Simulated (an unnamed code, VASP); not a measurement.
# Cu2O (Cuprite): VASP beside the unnamed code, part 3 of 3

One calculation is typed for both programs; each brings its own data sets and cutoff. How far apart do they land?

VASP 6.6.1 and the unnamed code.

So far. Step 4 (Differences): Among the levels compared at these points, filled levels agree within 13 meV and empty ones within 25 meV.

### 6. VASP: band structure, B3LYP with an exact-exchange share of 0.2

Level of this step: B3LYP, no spin polarisation; plane waves and PAW (Cu, O) (VASP).

The same cell, functional (in two slightly different forms), mesh and smearing now go to VASP, with its own data sets and cutoff.

The run reads the wave functions of an earlier VASP run, which isn't shown here.

The input, INCAR:

```
SYSTEM = Cu2O
PREC = Accurate
ENCUT = 520
EDIFF = 1E-06
NELM = 100
ISMEAR = 0
SIGMA = 0.02
LREAL = .FALSE.
ALGO = Normal
LHFCALC = .TRUE.
AEXX = 0.2
GGA = B3
AGGAX = 0.72
AGGAC = 0.81
ALDAC = 0.19
LASPH = .TRUE.
NBANDS = 34
PRECFOCK = Fast
HFRCUT = -1
LORBIT = 11
LWAVE = .FALSE.
LCHARG = .FALSE.
KPAR = 2
```

The input, POSCAR:

```
Cu2O
1.0
    4.2685000000      0.0000000000      0.0000000000
    0.0000000000      4.2685000000      0.0000000000
    0.0000000000      0.0000000000      4.2685000000
Cu O
4 2
Direct
    0.2500000000      0.2500000000      0.2500000000
    0.2500000000      0.7500000000      0.7500000000
    0.7500000000      0.7500000000      0.2500000000
    0.7500000000      0.2500000000      0.7500000000
    0.0000000000      0.0000000000      0.0000000000
    0.5000000000      0.5000000000      0.5000000000
```

The input, KPOINTS:

```
Automatic mesh
0
Gamma
3 3 3
0 0 0
```

The input, KPOINTS_OPT:

```
Line mode
6
Line-mode
Reciprocal
  0.00000000   0.00000000   0.00000000 GAMMA
  0.00000000   0.50000000   0.00000000 X

  0.00000000   0.50000000   0.00000000 X
  0.50000000   0.50000000   0.00000000 M

  0.50000000   0.50000000   0.00000000 M
  0.00000000   0.00000000   0.00000000 GAMMA

  0.00000000   0.00000000   0.00000000 GAMMA
  0.50000000   0.50000000   0.50000000 R

  0.50000000   0.50000000   0.50000000 R
  0.00000000   0.50000000   0.00000000 X

  0.50000000   0.50000000   0.00000000 M
  0.50000000   0.50000000   0.50000000 R
```

The projector-augmented-wave data sets are Cu and O (PBE family, release 64).

Launch:

```bash
mpirun -np 8 vasp_std
```

Numbers of over 12 decimals in the logs are rounded to 6 here.

What it wrote:

```text
[banner, memory and clock lines left out]
running    8 mpi-ranks, on    1 nodes
[...]
[... a notice as in an earlier step ...]

 [... a notice as in an earlier step ...]

 LDA part: xc-table for (Slater(with rela. corr.)+VWN3), standard interpolation
 [... a notice as in an earlier step ...]

 found WAVECAR, reading the header
  number of bands has changed, file:    34 present:    36
  trying to continue reading WAVECAR, but it might fail
 POSCAR, INCAR and KPOINTS ok, starting setup
[...]
HFRCUT set to (new)   7.943898
 reading WAVECAR
 random initialization beyond band           34
 the WAVECAR file was read successfully
 initial charge from wavefunction
 entering main loop
       N       E                     dE             d eps       ncg     rms          rms(c)
DAV:   1    -0.305404106637E+02   -0.30540E+02   -0.19271E+00   424   0.263E+01    0.323E+00
DAV:   2    -0.303381668172E+02    0.20224E+00   -0.14603E+00   356   0.227E+01    0.640E-01
[...]
1 F= -.30364929E+02 E0= -.30364929E+02  d E =-.808612E-40
 Start KPOINTS_OPT (optional k-point list driver)
k-point batch [1-4\36]
       N       E                     dE             ncg
DAV:   1     0.243073432234E+04    0.14303E+04      288
DAV:   2     0.227058978726E+03   -0.22037E+04      288
DAV:   3    -0.160553247523E+03   -0.38761E+03      372
DAV:   4    -0.193730827357E+03   -0.33178E+02      428
DAV:   5    -0.194519263645E+03   -0.78844E+00      448
DAV:   6    -0.194525756487E+03   -0.64928E-02      440
DAV:   7    -0.194525830302E+03   -0.73815E-04      408
DAV:   8    -0.194525832761E+03   -0.24593E-05      320
DAV:   9    -0.194525832869E+03   -0.10722E-06      256
[...]
k-point batch [33-36\36]
       N       E                     dE             ncg
DAV:   1     0.238113302893E+04   -0.55490E+04      288
DAV:   2     0.180558116024E+03   -0.22006E+04      292
DAV:   3    -0.172814395946E+03   -0.35337E+03      368
DAV:   4    -0.202277683690E+03   -0.29463E+02      376
DAV:   5    -0.202970038084E+03   -0.69235E+00      352
DAV:   6    -0.202981025028E+03   -0.10987E-01      360
DAV:   7    -0.202981235289E+03   -0.21026E-03      352
DAV:   8    -0.202981243904E+03   -0.86145E-05      296
DAV:   9    -0.202981244247E+03   -0.34376E-06      184
```

OUTCAR, selected parts (step 6):

```text
 POSITION                                       TOTAL-FORCE (eV/Angst)
 -----------------------------------------------------------------------------------
      1.06713      1.06713      1.06713         0.000000      0.000000     -0.000000
      1.06713      3.20138      3.20138        -0.000000     -0.000000     -0.000000
      3.20138      3.20138      1.06713        -0.000000      0.000000     -0.000000
      3.20138      1.06713      3.20138         0.000000      0.000000      0.000000
      0.00000      0.00000      0.00000        -0.000000     -0.000000      0.000000
      2.13425      2.13425      2.13425         0.000000     -0.000000     -0.000000
 -----------------------------------------------------------------------------------
    total drift:                                0.000092      0.000087      0.000053

  FREE ENERGIE OF THE ION-ELECTRON SYSTEM (eV)
  ---------------------------------------------------
  free  energy   TOTEN  =       -30.3649288743 eV

  energy  without entropy=      -30.3649288743  energy(sigma->0) =      -30.36492887

[... 2 parts as in an earlier step ...]

[... 1 further part left out ...]
[key lines of the parts left out:]
E-fermi :   3.8678
```

### 7. Comparison

What differs besides the data sets and the points named for the pairs above, as far as they apply: the cutoff is 420 eV in the unnamed code and 520 eV in VASP; VASP's log shows a relativistic correction to its local exchange, the unnamed code's none. Total energies have different zeros and are not compared.

The two programs side by side:

```csv
quantity,unnamed code,VASP,difference
gap over the path points (eV),2.442,2.470,-0.028
```

Levels at points of the path, from each program's valence-band top (eV; 4 filled, then empty):

```csv
k (reciprocal lattice),unnamed code,VASP
0.000 0.000 0.000,-2.12 0.00 0.00 0.00 2.44 3.05 3.05,-2.12 0.00 0.00 0.00 2.47 3.09 3.09
0.000 0.300 0.000,-1.92 -1.73 -0.19 -0.19 3.23 4.32 4.60,-1.92 -1.71 -0.20 -0.20 3.25 4.34 4.62
0.000 0.500 0.000,-1.61 -1.61 -0.34 -0.34 4.26 4.26 6.14,-1.61 -1.61 -0.34 -0.34 4.27 4.27 6.17
0.300 0.500 0.000,-1.67 -1.67 -0.57 -0.57 4.12 4.12 5.89,-1.66 -1.66 -0.57 -0.57 4.15 4.15 5.91
0.500 0.500 0.000,-1.64 -1.64 -0.69 -0.69 3.84 3.84 5.93,-1.63 -1.63 -0.69 -0.69 3.87 3.87 5.94
0.200 0.200 0.000,-2.03 -1.19 -0.49 -0.17 3.12 4.18 4.62,-2.02 -1.17 -0.49 -0.18 3.14 4.21 4.63
0.100 0.100 0.100,-2.18 -0.45 -0.45 -0.07 2.72 3.73 3.73,-2.19 -0.44 -0.44 -0.07 2.74 3.75 3.75
0.400 0.400 0.400,-1.07 -0.84 -0.80 -0.80 4.35 4.61 4.61,-1.07 -0.84 -0.80 -0.80 4.38 4.63 4.63
0.400 0.500 0.400,-0.91 -0.90 -0.87 -0.71 4.28 4.44 4.68,-0.91 -0.89 -0.87 -0.70 4.30 4.46 4.71
0.100 0.500 0.100,-1.70 -1.58 -0.43 -0.39 4.26 4.36 5.82,-1.69 -1.58 -0.43 -0.39 4.27 4.38 5.84
```

Among the levels compared at these points, filled levels agree within 16 meV and empty ones within 33 meV.

### 8. Results

```json
{
 "difference in gap over the path points (band structure, r2SCAN-EpsX with an exact-exchange share of 0.111)": "-0.0086 eV",
 "difference in gap over the path points (band structure, B3LYP with an exact-exchange share of 0.2)": "-0.028 eV"
}
```

The difference in gap over the path points is -0.028 eV (band structure, B3LYP with an exact-exchange share of 0.2), within the 0.08 eV picked in this series as the mark of a large difference. Such differences can come from data sets, numerical settings and the points named under the comparisons, not from the functional's error against experiment.

[Lines on the potential files, build, host, timing and source positions are cut from VASP's logs without a mark.]

[Logs are printed without paths, hosts, clocks, repeated set-up lines and the standing remarks that a program may print on its own settings, such as how far it seeks lower states.]

[Hosts, paths, dates, database ids (printed as entryN), source tags and the programs' standing remarks are cut or masked in the printed files.]
